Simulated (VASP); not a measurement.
# Ga26P27 (a cell with a defect) in VASP: a series of runs

Ga26P27 (a cell with a defect) is run at these levels: PBE; tasks: single point.

Everything below comes from runs of VASP 6.6.1. Logs are shortened: lines on timing, memory, paths and dates and some standing lists are left out, and cuts for length are marked.

### Step 1. The cell of the first run

The cell holds a defect, 53 atoms: a = 11.565 Å, b = 11.565 Å, c = 11.565 Å, α = 60.00°, β = 60.00°, γ = 60.00°.

### Step 2. Single point, PBE

The input, INCAR:

```
ALGO     = Normal         # electronic algorithm
EDIFF    = 1E-6           # SCF threshold, eV
ENCUT    = 400            # plane-wave cutoff, eV
GGA      = PE             # functional
GGA_COMPAT= False        
ISIF     = 2              # what is computed and relaxed
ISMEAR   = -1             # smearing method
LASPH    = True           # aspherical terms in the spheres
LCHARG   = False          # write CHGCAR
LREAL    = Auto         
LWAVE    = False          # write WAVECAR
NBANDS   = 268            # bands
NELECT   = 476.0        
NELM     = 120            # most SCF steps
PREC     = Accurate       # precision mode
SIGMA    = 0.01           # smearing width, eV
```

The input, KPOINTS:

```
Automatic mesh
0
Gamma
  1 1 1
  0.25 0.25 0.25
```

The input, POSCAR:

```
Ga26P27
1.0
    0.0000000000      8.1774375000      8.1774375000
    8.1774375000      0.0000000000      8.1774375000
    8.1774375000      8.1774375000      0.0000000000
Ga P
26 27
Direct
   -0.0110310229      0.0021798393     -0.0039657289
   -0.0081569563      0.0012801076      0.3454223893
   -0.2309778583      0.1916083125      0.6921920223
    0.0011521335      0.3370918457     -0.0031550837
    0.0083104885      0.3443655179      0.3255270982
    0.0062364891      0.3418549515      0.6564060563
   -0.0043687280      0.6858764741     -0.0137183561
   -0.0023112375      0.6733412515      0.3313660300
   -0.0015938978      0.6824771207      0.6611687341
    0.3272355185     -0.0027885264      0.0021463937
    0.3201666781      0.0005499278      0.3498298825
    0.3237037275     -0.0030099894      0.6602660063
    0.3442815063      0.3354320348     -0.0126236978
    0.3360846842      0.3350037833      0.3314364066
    0.3471176637      0.3331791897      0.6636162001
    0.3305892586      0.6678206957     -0.0025040852
    0.3321039140      0.6680618470      0.3364589457
    0.3544003241      0.6710375347      0.6539364563
    0.6559386727     -0.0142485345      0.0232095323
    0.6631116410     -0.0019880311      0.3369589801
    0.6678247312     -0.0119424942      0.6633565833
    0.6697244705      0.3295797736     -0.0029947034
    0.6725284051      0.3294489258      0.3379915774
    0.6635118275      0.6641465007      0.0012798019
    0.6651836838      0.6583795963      0.3478431966
    0.6641802521      0.6597683565      0.6597341160
    0.2597688457      0.2542229763      0.2380114186
    0.2598458258      0.2507493331      0.5819225155
    0.2529681211      0.2495604522      0.9141995888
    0.2499030411      0.5867012129      0.2488330238
    0.2534238874      0.5848560750      0.5859832007
    0.2515135090      0.5869445043      0.9080406912
    0.2444726114      0.9194613227      0.2533832267
    0.2243465633      0.9140968671      0.5957147334
    0.2420954608      0.9188920735      0.9145547734
    0.5873901207      0.2500090034      0.2497762899
    0.6012081413      0.2380216296      0.5890774463
    0.5970857007      0.2330929463      0.9148287590
    0.5839287063      0.5811751542      0.2530839887
    0.6009678460      0.5444980778      0.5927307913
    0.5825090684      0.5808931588      0.9142483205
    0.5699146585      0.9093171914      0.2691725250
    0.5747246005      0.9112154633      0.5864485666
    0.5772412813      0.9138282622      0.9197917441
    0.9226484458      0.2544267688      0.2476860263
    0.9917441130      0.2143416565      0.5622473422
    0.9201287689      0.2544257293      0.9101035012
    0.9162627045      0.5956742561      0.2401088361
    0.9166518240      0.5916693341      0.5817634192
    0.9154498582      0.5879376027      0.9134996140
    0.9139557471      0.9240700403      0.2485157484
    0.9133045652      0.9307986762      0.5932678788
    0.8969648499      0.9365488883      0.9043370860
```

Potentials or basis: VASP PAW PBE potentials, release 64 (Ga_d, P).

Command:

```bash
$ cat potpaw_PBE.64/Ga_d/POTCAR potpaw_PBE.64/P/POTCAR > POTCAR
$ mpirun -np 1 vasp_std > vasp.out
```

OUTCAR:

```text
EDIFF = 1E-6
   ENCUT = 400
   GGA = PE
   ISIF = 2
   ISMEAR = -1
   LASPH = True
   LREAL = Auto
   NELECT = 476.0
   NELM = 120
   PREC = Accurate

 ion  position               nearest neighbor table
   1  0.989  0.002  0.996-  53 2.36  47 2.39  51 2.39  35 2.39
   2  0.992  0.001  0.345-  52 2.35  51 2.38  33 2.39  45 2.40
   3  0.769  0.192  0.692-  46 2.32  38 2.44  37 2.47
   4  0.001  0.337  0.997-  47 2.36  50 2.37  45 2.37  29 2.38
   5  0.008  0.344  0.326-  46 2.33  48 2.38  27 2.38  45 2.39
   6  0.006  0.342  0.656-  46 2.33  49 2.36  47 2.40  28 2.40
   7  0.996  0.686  0.986-  53 2.37  50 2.37  48 2.40  32 2.42
   8  0.998  0.673  0.331-  49 2.36  48 2.37  51 2.37  30 2.38
   9  0.998  0.682  0.661-  52 2.35  49 2.38  50 2.39  31 2.41
[... 27 lines left out ...]
  37  0.601  0.238  0.589-  23 2.37  21 2.37  15 2.40   3 2.47
  38  0.597  0.233  0.915-  19 2.35  22 2.38  13 2.39   3 2.44
  39  0.584  0.581  0.253-  23 2.38  17 2.38  24 2.38  25 2.39
  40  0.601  0.544  0.593-  25 2.33  26 2.34  18 2.37
  41  0.583  0.581  0.914-  24 2.37  22 2.37  16 2.38  26 2.41
  42  0.570  0.909  0.269-  19 2.32  11 2.36  20 2.36  25 2.37
  43  0.575  0.911  0.586-  21 2.33  20 2.36  12 2.37  26 2.38
  44  0.577  0.914  0.920-  24 2.36  10 2.36  19 2.41  21 2.42
  45  0.923  0.254  0.248-  23 2.36   4 2.37   5 2.39   2 2.40
  46  0.992  0.214  0.562-   3 2.32   6 2.33   5 2.33
  47  0.920  0.254  0.910-   4 2.36  22 2.37   1 2.39   6 2.40
  48  0.916  0.596  0.240-   8 2.37   5 2.38  25 2.39   7 2.40
  49  0.917  0.592  0.582-   6 2.36   8 2.36   9 2.38  26 2.40
  50  0.915  0.588  0.913-   4 2.37   7 2.37  24 2.38   9 2.39
  51  0.914  0.924  0.249-   8 2.37  20 2.37   2 2.38   1 2.39
  52  0.913  0.931  0.593-   2 2.35  21 2.35   9 2.35
  53  0.897  0.937  0.904-  19 2.31   1 2.36   7 2.37

  LATTYP: Found a face centered cubic cell.
 ALAT       =    16.3548750000

  Lattice vectors:

 A1 = (   0.0000000000,   8.1774375000,   8.1774375000)
 A2 = (   8.1774375000,   0.0000000000,   8.1774375000)
 A3 = (   8.1774375000,   8.1774375000,   0.0000000000)

Analysis of symmetry for initial positions (statically):
=====================================================================
 Subroutine PRICEL returns:
 Original cell was already a primitive cell.

 Routine SETGRP: Setting up the symmetry group for a
 face centered cubic supercell.

 Subroutine GETGRP returns: Found  1 space group operations
 (whereof  1 operations were pure point group operations)
 out of a pool of 48 trial point group operations.

The static configuration has the point symmetry C_1 .

Analysis of symmetry for dynamics (positions and initial velocities):
=====================================================================
 Subroutine PRICEL returns:
 Original cell was already a primitive cell.

 Routine SETGRP: Setting up the symmetry group for a
 face centered cubic supercell.

 Subroutine GETGRP returns: Found  1 space group operations
 (whereof  1 operations were pure point group operations)
 out of a pool of 48 trial point group operations.

The dynamic configuration has the point symmetry C_1 .

 Subroutine INISYM returns: Found  1 space group operations
 (whereof  1 operations are pure point group operations),
 and found     1 'primitive' translations

----------------------------------------------------------------------------------------

                                     Primitive cell

  volume of cell :    1093.6584

  direct lattice vectors                    reciprocal lattice vectors
     0.000000000  8.177437500  8.177437500    -0.061143849  0.061143849  0.061143849
     8.177437500  0.000000000  8.177437500     0.061143849 -0.061143849  0.061143849
     8.177437500  8.177437500  0.000000000     0.061143849  0.061143849 -0.061143849

  length of vectors
    11.564643018 11.564643018 11.564643018     0.105904252  0.105904252  0.105904252

  position of ions in fractional coordinates (direct lattice)
     0.988968977  0.002179839  0.996034271
     0.991843044  0.001280108  0.345422389
     0.769022142  0.191608313  0.692192022
     0.001152133  0.337091846  0.996844916
     0.008310489  0.344365518  0.325527098
     0.006236489  0.341854951  0.656406056
[... 45 lines left out ...]
     0.913304565  0.930798676  0.593267879
     0.896964850  0.936548888  0.904337086

  ion indices of the primitive-cell ions
   primitive index   ion index
                 1           1
                 2           2
                 3           3
                 4           4
                 5           5
                 6           6
[... 45 lines left out ...]
                52          52
                53          53

----------------------------------------------------------------------------------------

 KPOINTS: Automatic mesh

Automatic generation of k-mesh.
 Grid dimensions read from file:
 generate k-points for:    1    1    1

 Generating k-lattice:

  Cartesian coordinates                     Fractional coordinates (reciprocal lattice)
    -0.061143849  0.061143849  0.061143849     1.000000000  0.000000000  0.000000000
     0.061143849 -0.061143849  0.061143849     0.000000000  1.000000000  0.000000000
     0.061143849  0.061143849 -0.061143849     0.000000000  0.000000000  1.000000000

  Length of vectors
     0.105904252  0.105904252  0.105904252

  Shift w.r.t. Gamma in fractional coordinates (k-lattice)
     0.250000000  0.250000000  0.250000000

 Subroutine IBZKPT returns following result:
 ===========================================

 Found      4 irreducible k-points:

 Following reciprocal coordinates:
            Coordinates               Weight
  0.250000  0.250000  0.250000      2.000000
  0.250000  0.000000  0.000000      2.000000
  0.000000  0.000000 -0.250000      2.000000
  0.000000  0.250000  0.000000      2.000000
   k-points           NKPTS =      4   k-points in BZ     NKDIM =      4   number of bands    NBANDS=    268
   number of dos      NEDOS =    301   number of ions     NIONS =     53
   total plane-waves  NPLWV = 512000
   dimension x,y,z NGX =    80 NGY =   80 NGZ =   80
   dimension x,y,z NGXF=   160 NGYF=  160 NGZF=  160
   ions per type =              26  27
   NGX,Y,Z   is equivalent  to a cutoff of  11.50, 11.50, 11.50 a.u.
   NGXF,Y,Z  is equivalent  to a cutoff of  23.00, 23.00, 23.00 a.u.
 SYSTEM =  unknown system
   PREC   = accura    normal or accurate (medium, high low for compatibility)
   ISTART =      0    job   : 0-new  1-cont  2-samecut
   ICHARG =      2    charge: 1-file 2-atom 10-const
   ISPIN  =      1    spin polarized calculation?
   LNONCOLLINEAR =      F non collinear calculations
   LSORBIT =      F    spin-orbit coupling
   LASPH  =      T    aspherical Exc in radial PAW
   ENCUT  =  400.0 eV  29.40 Ry    5.42 a.u.  18.86 18.86 18.86*2*pi/ulx,y,z
   NELM   =    120;   NELMIN=  2; NELMDL= -5     # of ELM steps
   EDIFF  = 0.1E-05   stopping-criterion for ELM
   LREAL  =      T    real-space projection
   EDIFFG = 0.1E-04   stopping-criterion for IOM
   NSW    =      0    number of steps for IOM
   IBRION =     -1    ionic relax: 0-MD 1-quasi-New 2-CG
   NFREE  =      0    steps in history (QN), initial steepest desc. (CG)
   ISIF   =      2    stress and relaxation
   ISYM   =      2    0-nonsym 1-usesym 2-fastsym
   POTIM  = 0.5000    time-step for ionic-motion
   TEBEG  =    0.0;   TEEND  =   0.0 temperature during run
   PSTRESS=    0.0 pullay stress
   NELECT =     476.0000    total number of electrons
   NUPDOWN=      -1.0000    fix difference up-down
   EMIN   =  10.00;   EMAX   =-10.00  energy-range for DOS
   EFERMI =   0.00;   METHOD = LEGACY
   ISMEAR =    -1;   SIGMA  =   0.01  broadening in eV -4-tet -1-fermi 0-gaus
   EFERMI_NEDOS =   21; number of points for ismear=-14 and -15
   IALGO  =     38    algorithm
   IMIX   =      4    mixing-type and parameters
     AMIX     =   0.40;   BMIX     =  1.00
     AMIX_MAG =   1.60;   BMIX_MAG =  1.00
  volume/ion in A,a.u.               =      20.64       139.25
  Fermi-wavevector in a.u.,A,eV,Ry     =   1.240652  2.344492 20.942318  1.539217
  Thomas-Fermi vector in A             =   2.375083
   LORBIT       =      0    0 simple, 1 ext, 2 COOP (PROOUT), +10 PAW based schemes
   GGA     = PE    functional components
   LHFCALC =     F    Hartree Fock is set to
   AEXX    =    0.0000 exact exchange contribution
   IVDW    =     0    specifies the selected vdW correction
   LEPSILON=     F    determine dielectric tensor
   LRPA    =     F    only Hartree local field effects (RPA)
 non-spin polarized calculation
  energy-cutoff  :      400.00
  volume of cell :     1093.66
 maximum number of plane-waves:     19855
 NGX is ok and might be reduce to    80
   NGX = 37   NGY = 37   NGZ = 37

 number of electron     476.0000006 magnetization

 Free energy of the ion-electron system (eV)
  ---------------------------------------------------
  ext. energy  EPLUGINS =         0.00000000
  ---------------------------------------------------
  free energy    TOTEN  =      -217.71661919 eV

  energy without entropy =     -217.71661919  energy(sigma->0) =     -217.71661919

 E-fermi :   5.2980     XC(G=0):  -9.7951

 val. band max:        5.0110811645   @ k =   0.0000   0.0000  -0.2500
 cond. band min:       5.6183688243   @ k =   0.0000   0.2500   0.0000
 fundamental gap:      0.6072876598
 Fermi energy:         5.2979631373

 k-point     1 :       0.2500    0.2500    0.2500
  band No.  band energies     occupation
      1     -10.3108      2.00000
      2     -10.3074      2.00000
      3     -10.2974      2.00000
      4     -10.2958      2.00000
      5     -10.2876      2.00000
      6     -10.2852      2.00000
[... 1001 lines left out ...]
    249       6.7502      0.00000
    250       6.7937      0.00000
 [bands above 250 left out]

------------------------ aborting loop because EDIFF is reached ----------------------------------------

  FORCE on cell =-STRESS in cart. coord.  units (eV):
  Direction    XX          YY          ZZ          XY          YZ          ZX
  --------------------------------------------------------------------------------------
  -------------------------------------------------------------------------------------
  Total       40.3275237     38.3064049     43.6170157      1.4098187     -0.0726446     -0.0306822
  in kB       59.0786334     56.1177540     63.8976423      2.0653429     -0.1064221     -0.0449485
  external PRESSURE =      59.6980099 kB  Pullay stress =       0.0000000 kB

 VOLUME and BASIS-vectors are now :
 -----------------------------------------------------------------------------
  energy-cutoff  :      400.00
  volume of cell :     1093.66
      direct lattice vectors                 reciprocal lattice vectors
     0.000000000  8.177437500  8.177437500    -0.061143849  0.061143849  0.061143849
     8.177437500  0.000000000  8.177437500     0.061143849 -0.061143849  0.061143849
     8.177437500  8.177437500  0.000000000     0.061143849  0.061143849 -0.061143849

 POSITION                                       TOTAL-FORCE (eV/Angst)
 -----------------------------------------------------------------------------------
      8.16283     16.23224      8.10506         0.004498     -0.023474     -0.025242
      2.83514     10.93540      8.12120         0.010024      0.019829      0.034488
      7.22722     11.94899      7.85550         0.289211     -0.327067      0.179444
     10.90818      8.16106      2.76597         0.028151      0.028517      0.031914
      5.47800      2.72994      2.88399         0.085092     -0.037079     -0.065958
      8.16322      5.41872      2.84650        -0.089541      0.046778      0.008663
[... 45 lines left out ...]
     12.46296     12.31990     15.08004         0.004286     -0.204382     -0.122069
     15.05373     14.73003     14.99344        -0.122749      0.147273      0.161386
 -----------------------------------------------------------------------------------
    total drift:                               -0.000162     -0.000727     -0.001217

  FREE ENERGIE OF THE ION-ELECTRON SYSTEM (eV)
  ---------------------------------------------------
  free  energy   TOTEN  =      -217.7166191919 eV

  energy  without entropy=     -217.7166191919  energy(sigma->0) =     -217.71661919
```

It took 21 min on 1 thread of AMD EPYC 9R45 (Zen 5), shared host; peak memory 1.2 GiB.

What came out:

* Free energy: -217.7166 eV
* Largest force: 0.472 eV/Å

Forces on the atoms (eV/Å):
```
Ga   0.004 -0.023 -0.025
Ga   0.010  0.020  0.034
Ga   0.289 -0.327  0.179
Ga   0.028  0.029  0.032
Ga   0.085 -0.037 -0.066
Ga  -0.090  0.047  0.009
Ga   0.037  0.050  0.032
Ga  -0.011  0.002  0.013
Ga   0.000  0.059  0.010
Ga   0.037  0.011  0.030
Ga   0.002  0.022  0.002
Ga   0.026 -0.022 -0.009
Ga   0.023 -0.020  0.010
Ga   0.011  0.017  0.029
Ga   0.043 -0.022 -0.006
Ga  -0.013  0.012  0.015
Ga   0.011  0.030  0.022
Ga  -0.062 -0.047  0.025
Ga   0.013  0.082 -0.044
Ga   0.000  0.007 -0.014
Ga   0.006  0.081  0.077
Ga  -0.003  0.048  0.022
Ga   0.001  0.003  0.069
Ga   0.002  0.050  0.026
Ga   0.036  0.022 -0.013
Ga  -0.039  0.043 -0.006
P   -0.051  0.098 -0.050
P   -0.001  0.022  0.007
P   -0.026  0.008 -0.027
P   -0.024 -0.021 -0.035
P   -0.064 -0.016 -0.017
P    0.040 -0.004 -0.021
P   -0.041 -0.025 -0.024
P    0.170  0.053  0.055
P   -0.012 -0.005 -0.012
P   -0.028 -0.022 -0.027
P   -0.200  0.086 -0.154
P    0.100 -0.020  0.038
P   -0.025 -0.027 -0.015
P    0.051  0.104  0.038
P    0.001 -0.032 -0.009
P   -0.069 -0.020  0.095
P   -0.061 -0.016 -0.050
P   -0.015 -0.004 -0.017
P   -0.040 -0.028 -0.040
P    0.114 -0.052 -0.100
P   -0.013 -0.018 -0.022
P   -0.062  0.029 -0.020
P   -0.008 -0.079 -0.020
P   -0.013 -0.040 -0.027
P   -0.054 -0.046 -0.039
P    0.004 -0.204 -0.122
P   -0.123  0.147  0.161
```

Caveat: the k points lie up to 0.67 Å⁻¹ apart; the cell carries a net charge on a neutralising background, which shifts energy and pressure; the cell is charged against a uniform background, so pressure and absolute levels hang on convention.

[end of part 1 of 2]
